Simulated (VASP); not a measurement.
# V7In8CoO32 (a cell with a defect) in VASP: single point with PBEsol

Aim: the single point of V7In8CoO32 (a cell with a defect) with PBEsol.

Everything below comes from runs of VASP 6.6.1. Logs are shortened: lines on timing, memory, paths and dates and some standing lists are left out, and cuts for length are marked.

## (1) The cell of the first run

The cell holds a defect, 48 atoms: a = 10.825 Å, b = 8.776 Å, c = 10.294 Å, α = 68.64°, β = 49.03°, γ = 62.33°.

## (2) Single point, PBEsol

The input, INCAR:

```
ALGO = Normal
EDIFF = 1E-6
ENCUT = 520
GGA = PS
ISIF = 2
ISMEAR = -1
LASPH = True
LCHARG = False
LREAL = Auto
LWAVE = False
NBANDS = 228
NELM = 100
PREC = Accurate
SIGMA = 0.01
```

The input, KPOINTS:

```
k-points
0
Gamma
  1 1 1
```

The input, POSCAR:

```
V7In8CoO32
1.0
    0.0000000000      8.5472728060      6.6422474963
    5.7362480544      0.0000000000      6.6422474963
    5.7362480544      8.5472728060      0.0000000000
V Co In O
7 1 8 32
Direct
    0.3054359180      0.9497239581      0.0510251799
    0.3051999424      0.9442531030      0.5565036281
    0.8051925768      0.4442411574      0.0565071428
    0.7996793437      0.4439890227      0.5567673432
    0.1945435133      0.5549093739      0.9460829798
    0.6947935539      0.0546799703      0.4458226900
    0.6965858430      0.0528384713      0.9479158102
    0.1908765658      0.5585310848      0.4422080318
    0.2479848138      0.2534017829      0.2540775783
    0.2436355117      0.2597020037      0.7410607772
    0.7499769945      0.7483967990      0.2523729393
    0.7547298010      0.7466673038      0.7473290710
    0.0010716418     -0.0005393837      0.0012611206
    0.0027605136     -0.0053102849      0.4993278909
    0.4960076625      0.5014399822      0.0060723023
    0.4897317683      0.5058358359      0.4949183855
    0.1494417077      0.3951782367      0.1025205588
    0.1394809624      0.3958383128      0.6048008605
    0.6492516249      0.8937008283      0.1070561665
    0.6464149804      0.8982284626      0.6055458612
    0.1467859036      0.8984811293      0.1022602619
    0.1463371711      0.8989729090      0.6038574561
    0.6483398153      0.3969465221      0.1018430863
    0.6415484808      0.4054188161      0.5953294664
    0.3525240139      0.1010547939      0.3976472172
    0.3440197593      0.1078606735      0.8928898861
    0.8509384389      0.6026395155      0.3981138860
    0.8505119119      0.6030507892      0.8996587142
    0.3534331622      0.6101059801      0.3908044706
    0.3542652582      0.6000075105      0.8977157797
    0.8512432023      0.1030462900      0.4007275810
    0.8557290264      0.1001780938      0.9005678055
    0.0078933809      0.7415502843      0.0183299415
    0.0010320012      0.7484105671      0.5231476217
    0.5127834803      0.2366473588      0.0138991609
    0.5101102306      0.2393643261      0.5133974488
    0.4916052758      0.7592282113      0.4860514348
    0.4925391311      0.7645992808      0.9792038294
    0.9848096052      0.2568903525      0.4869237712
    0.9902089600      0.2578288501      0.9874497554
    0.2355923554      0.0215379188      0.2361548602
    0.2347622014      0.0133165984      0.7429073973
    0.7361346534      0.5147172842      0.2415115083
    0.7278687655      0.5138327987      0.7438676733
    0.2717997624      0.4775981533      0.2523569854
    0.2621117911      0.4873392686      0.7613994576
    0.7670359234      0.9824290433      0.2591796468
    0.7625643592      0.9868448351      0.7641166902
```

Potentials or basis: VASP PAW PBE potentials, release 64 (V_sv, Co, In_d, O).

Run with:

```bash
cat potpaw_PBE.64/V_sv/POTCAR potpaw_PBE.64/Co/POTCAR potpaw_PBE.64/In_d/POTCAR potpaw_PBE.64/O/POTCAR > POTCAR
mpirun -np 1 vasp_gam > vasp.out
```

OUTCAR:

```text
EDIFF = 1E-6
   ENCUT = 520
   GGA = PS
   ISIF = 2
   ISMEAR = -1
   LASPH = True
   LREAL = Auto
   NELM = 100
   PREC = Accurate

 ion  position               nearest neighbor table
   1  0.305  0.950  0.051-  26 1.66  21 1.67  38 1.77  41 1.77  13 3.47
   2  0.305  0.944  0.557-  22 1.66  25 1.66  37 1.77  42 1.77
   3  0.805  0.444  0.057-  28 1.66  23 1.66  43 1.77  40 1.77
   4  0.800  0.444  0.557-  24 1.66  27 1.67  39 1.77  44 1.77  11 3.47
   5  0.195  0.555  0.946-  17 1.66  30 1.66  46 1.76  33 1.78
   6  0.695  0.055  0.446-  31 1.66  20 1.66  36 1.76  47 1.78
   7  0.697  0.053  0.948-  19 1.67  32 1.67  35 1.75  48 1.75
   8  0.191  0.559  0.442-  18 1.71  29 1.71  45 1.81  34 1.81  16 3.42  10 3.42  15 3.46  12 3.46
                             9 3.46  14 3.46
   9  0.248  0.253  0.254-  45 2.09  25 2.14  17 2.16  41 2.18  39 2.21  35 2.22  15 3.29  14 3.35
                             8 3.46
  10  0.244  0.260  0.741-  18 2.07  26 2.18  46 2.19  36 2.19  42 2.20  40 2.20  16 3.27  13 3.34
                             8 3.42
  11  0.750  0.748  0.252-  19 2.12  27 2.13  37 2.17  43 2.17  47 2.18  33 2.18  13 3.34  16 3.34
                             4 3.47
  12  0.755  0.747  0.747-  34 2.09  28 2.14  20 2.16  38 2.18  44 2.21  48 2.22  14 3.29  15 3.35
                             8 3.46
  13  0.001  0.999  0.001-  32 2.12  21 2.13  42 2.17  40 2.17  33 2.18  47 2.18  11 3.34  10 3.34
                             1 3.47
  14  0.003  0.995  0.499-  34 2.09  22 2.14  31 2.16  39 2.18  41 2.21  48 2.22  12 3.29   9 3.35
                             8 3.46
  15  0.496  0.501  0.006-  45 2.09  23 2.14  30 2.16  44 2.18  38 2.21  35 2.22   9 3.29  12 3.35
                             8 3.46
  16  0.490  0.506  0.495-  29 2.07  24 2.18  36 2.19  46 2.19  37 2.20  43 2.20  10 3.27  11 3.34
                             8 3.42
  17  0.149  0.395  0.103-   5 1.66   9 2.16
[... 17 lines left out ...]
  35  0.513  0.237  0.014-   7 1.75  15 2.22   9 2.22
  36  0.510  0.239  0.513-   6 1.76  16 2.19  10 2.19
  37  0.492  0.759  0.486-   2 1.77  11 2.17  16 2.20
  38  0.493  0.765  0.979-   1 1.77  12 2.18  15 2.21
[... 8 lines left out ...]
  47  0.767  0.982  0.259-   6 1.78  11 2.18  13 2.18
  48  0.763  0.987  0.764-   7 1.75  12 2.22  14 2.22

  LATTYP: Found a face centered orthorhombic cell.
 ALAT       =    11.4724961088
 B/A-ratio  =     1.1579428632
 C/A-ratio  =     1.4900458845

  Lattice vectors:

 A1 = (   0.0000000000,   8.5472728060,  -6.6422474963)
 A2 = (   5.7362480544,   8.5472728060,   0.0000000000)
 A3 = (   5.7362480544,   0.0000000000,  -6.6422474963)

Analysis of symmetry for initial positions (statically):
=====================================================================
 Subroutine PRICEL returns:
 Original cell was already a primitive cell.

 Routine SETGRP: Setting up the symmetry group for a
 face centered orthorhombic supercell.
[... 197 lines left out ...]
   PSTRESS=    0.0 pullay stress
   NELECT =     396.0000    total number of electrons
   NUPDOWN=      -1.0000    fix difference up-down
   EMIN   =  10.00;   EMAX   =-10.00  energy-range for DOS
   EFERMI =   0.00;   METHOD = LEGACY
   ISMEAR =    -1;   SIGMA  =   0.01  broadening in eV -4-tet -1-fermi 0-gaus
   EFERMI_NEDOS =   21; number of points for ismear=-14 and -15
   IALGO  =     38    algorithm
   IMIX   =      4    mixing-type and parameters
     AMIX     =   0.40;   BMIX     =  1.00
     AMIX_MAG =   1.60;   BMIX_MAG =  1.00
  volume/ion in A,a.u.               =      13.57        91.57
  Fermi-wavevector in a.u.,A,eV,Ry     =   1.386883  2.620828 26.170037  1.923443
  Thomas-Fermi vector in A             =   2.511156
   LORBIT       =      0    0 simple, 1 ext, 2 COOP (PROOUT), +10 PAW based schemes
   GGA     = PS    functional components
   LHFCALC =     F    Hartree Fock is set to
   AEXX    =    0.0000 exact exchange contribution
   IVDW    =     0    specifies the selected vdW correction
   LEPSILON=     F    determine dielectric tensor
   LRPA    =     F    only Hartree local field effects (RPA)
 non-spin polarized calculation
  energy-cutoff  :      520.00
  volume of cell :      651.33
 maximum number of plane-waves:      8778
 NGX is ok and might be reduce to    84
   NGX = 41   NGY = 33   NGZ = 39

 number of electron     396.0000013 magnetization

 Free energy of the ion-electron system (eV)
  ---------------------------------------------------
  ext. energy  EPLUGINS =         0.00000000
  ---------------------------------------------------
  free energy    TOTEN  =      -357.16947591 eV

  energy without entropy =     -357.16947591  energy(sigma->0) =     -357.16947591

 E-fermi :   2.7072     XC(G=0): -10.2392

 val. band max:        2.4867078490   @ k =   0.0000   0.0000   0.0000
 cond. band min:       2.9266858163   @ k =   0.0000   0.0000   0.0000
 fundamental gap:      0.4399779673
 Fermi energy:         2.7071873276

 k-point     1 :       0.0000    0.0000    0.0000
  band No.  band energies     occupation
      1     -61.2569      2.00000
      2     -61.2568      2.00000
      3     -61.1688      2.00000
      4     -61.1687      2.00000
      5     -61.1353      2.00000
      6     -61.1265      2.00000
[... 202 lines left out ...]
    209       5.7718      0.00000
    210       5.9326      0.00000
 [bands above 210 left out]

------------------------ aborting loop because EDIFF is reached ----------------------------------------

  FORCE on cell =-STRESS in cart. coord.  units (eV):
  Direction    XX          YY          ZZ          XY          YZ          ZX
  --------------------------------------------------------------------------------------
  -------------------------------------------------------------------------------------
  Total       -1.2865456     -1.5245677      0.1549262      0.0052784      0.0087573      0.0060045
  in kB       -3.1647194     -3.7502202      0.3810964      0.0129840      0.0215417      0.0147702
  external PRESSURE =      -2.1779477 kB  Pullay stress =       0.0000000 kB

 VOLUME and BASIS-vectors are now :
 -----------------------------------------------------------------------------
  energy-cutoff  :      520.00
  volume of cell :      651.33
      direct lattice vectors                 reciprocal lattice vectors
     0.000000000  8.547272806  6.642247496    -0.087164989  0.058498191  0.075275726
     5.736248054  0.000000000  6.642247496     0.087164989 -0.058498191  0.075275726
     5.736248054  8.547272806  0.000000000     0.087164989  0.058498191 -0.075275726

 POSITION                                       TOTAL-FORCE (eV/Angst)
 -----------------------------------------------------------------------------------
      5.74055      3.04677      8.33708         0.003634     -0.271462      0.024537
      8.60871      7.36522      8.29918        -0.002001      0.271683     -0.004538
      2.87242      7.36518      8.29905        -0.001990      0.271061     -0.005123
      5.74059     11.59392      8.26075        -0.006707     -0.266162     -0.026188
      8.61006      9.74925      4.97805         0.367351     -0.046763     -0.000532
      2.87101      9.74916      4.97819        -0.362337     -0.047316      0.000127
[... 40 lines left out ...]
      7.12218      8.77134     11.62038         0.168229      0.098146     -0.000183
     10.04395     13.04896     11.62001        -0.813916     -0.356445      0.000829
 -----------------------------------------------------------------------------------
    total drift:                               -0.025365     -0.013510     -0.001212

  FREE ENERGIE OF THE ION-ELECTRON SYSTEM (eV)
  ---------------------------------------------------
  free  energy   TOTEN  =      -357.1694759085 eV

  energy  without entropy=     -357.1694759082  energy(sigma->0) =     -357.16947591
```

stdout:

```text
POSCAR found type information on POSCAR V CoInO
 POSCAR found :  4 types and      48 ions
 scaLAPACK will be used
 -----------------------------------------------------------------------------
|                                                                             |
|                                                                             |
|     You enforced a specific xc type in the INCAR file but a different       |
|     I HOPE YOU KNOW WHAT YOU ARE DOING!                                     |
|                                                                             |
 -----------------------------------------------------------------------------

 LDA part: xc-table for (Slater+PW92), standard interpolation
 POSCAR, INCAR and KPOINTS ok, starting setup
 FFT: planning ... GRIDC
 FFT: planning ... GRID_SOFT
 FFT: planning ... GRID
 WAVECAR not read
 entering main loop
```

It took 16 min on 1 thread of Intel Xeon Platinum 8259CL at 2.50GHz (Skylake/Cascade Lake), shared host; peak memory 0.94 GiB.

Results:

| Quantity | Value |
| --- | --- |
| Free energy | -357.1695 eV |
| Pressure | -0.2 GPa |
| Largest force | 2.588 eV/Å |

Forces in eV/Å, atoms in the order of the input:
```
V    0.004 -0.271  0.025
V   -0.002  0.272 -0.005
V   -0.002  0.271 -0.005
V   -0.007 -0.266 -0.026
V    0.367 -0.047 -0.001
V   -0.362 -0.047  0.000
V   -0.005  0.589  0.000
Co   0.002 -0.361  0.001
In  -0.669 -0.236 -0.899
In   0.002  1.437 -0.294
In  -0.004  0.073  0.175
In   0.661 -0.231 -0.899
In   0.003  0.088 -0.168
In   0.661 -0.238  0.889
In  -0.656 -0.223  0.900
In  -0.002  1.451  0.293
O    0.074  0.314 -0.118
O    0.001 -1.464  1.266
O    0.001 -0.096  0.122
O   -0.076  0.314 -0.116
O   -0.001  0.084 -0.024
O   -0.140 -0.276 -0.296
O    0.137 -0.275 -0.298
O    0.001 -0.123 -0.057
O    0.140 -0.277  0.297
O    0.001 -0.124  0.059
O    0.001  0.082  0.025
O   -0.137 -0.280  0.300
O   -0.003 -1.462 -1.266
O    0.077  0.308  0.116
O   -0.073  0.312  0.119
O    0.001 -0.096 -0.125
O   -0.168  0.096 -0.002
O   -2.392  0.990 -0.002
O    0.816 -0.356  0.001
O    0.651 -0.452 -0.002
O   -0.183 -0.130 -0.269
O   -0.228  0.189 -0.152
O   -0.225  0.191  0.152
O   -0.183 -0.129  0.274
O    0.224  0.192 -0.152
O    0.181 -0.129  0.268
O    0.182 -0.128 -0.270
O    0.226  0.191  0.154
O    2.393  0.986  0.003
O   -0.647 -0.454  0.004
O    0.168  0.098  0.000
O   -0.814 -0.356  0.001
```

Stress tensor (GPa, compression positive):
```
-0.32  0.00  0.00
 0.00 -0.38  0.00
 0.00  0.00  0.04
```

Caveat: the k points lie up to 0.81 Å⁻¹ apart; the PAW data sets were made with another functional, which shifts forces and pressure a little; spin-orbit coupling is left out, which moves the levels of the heavy elements. Spin polarisation is off, so any magnetic state and its effect on volume and gap are missing.
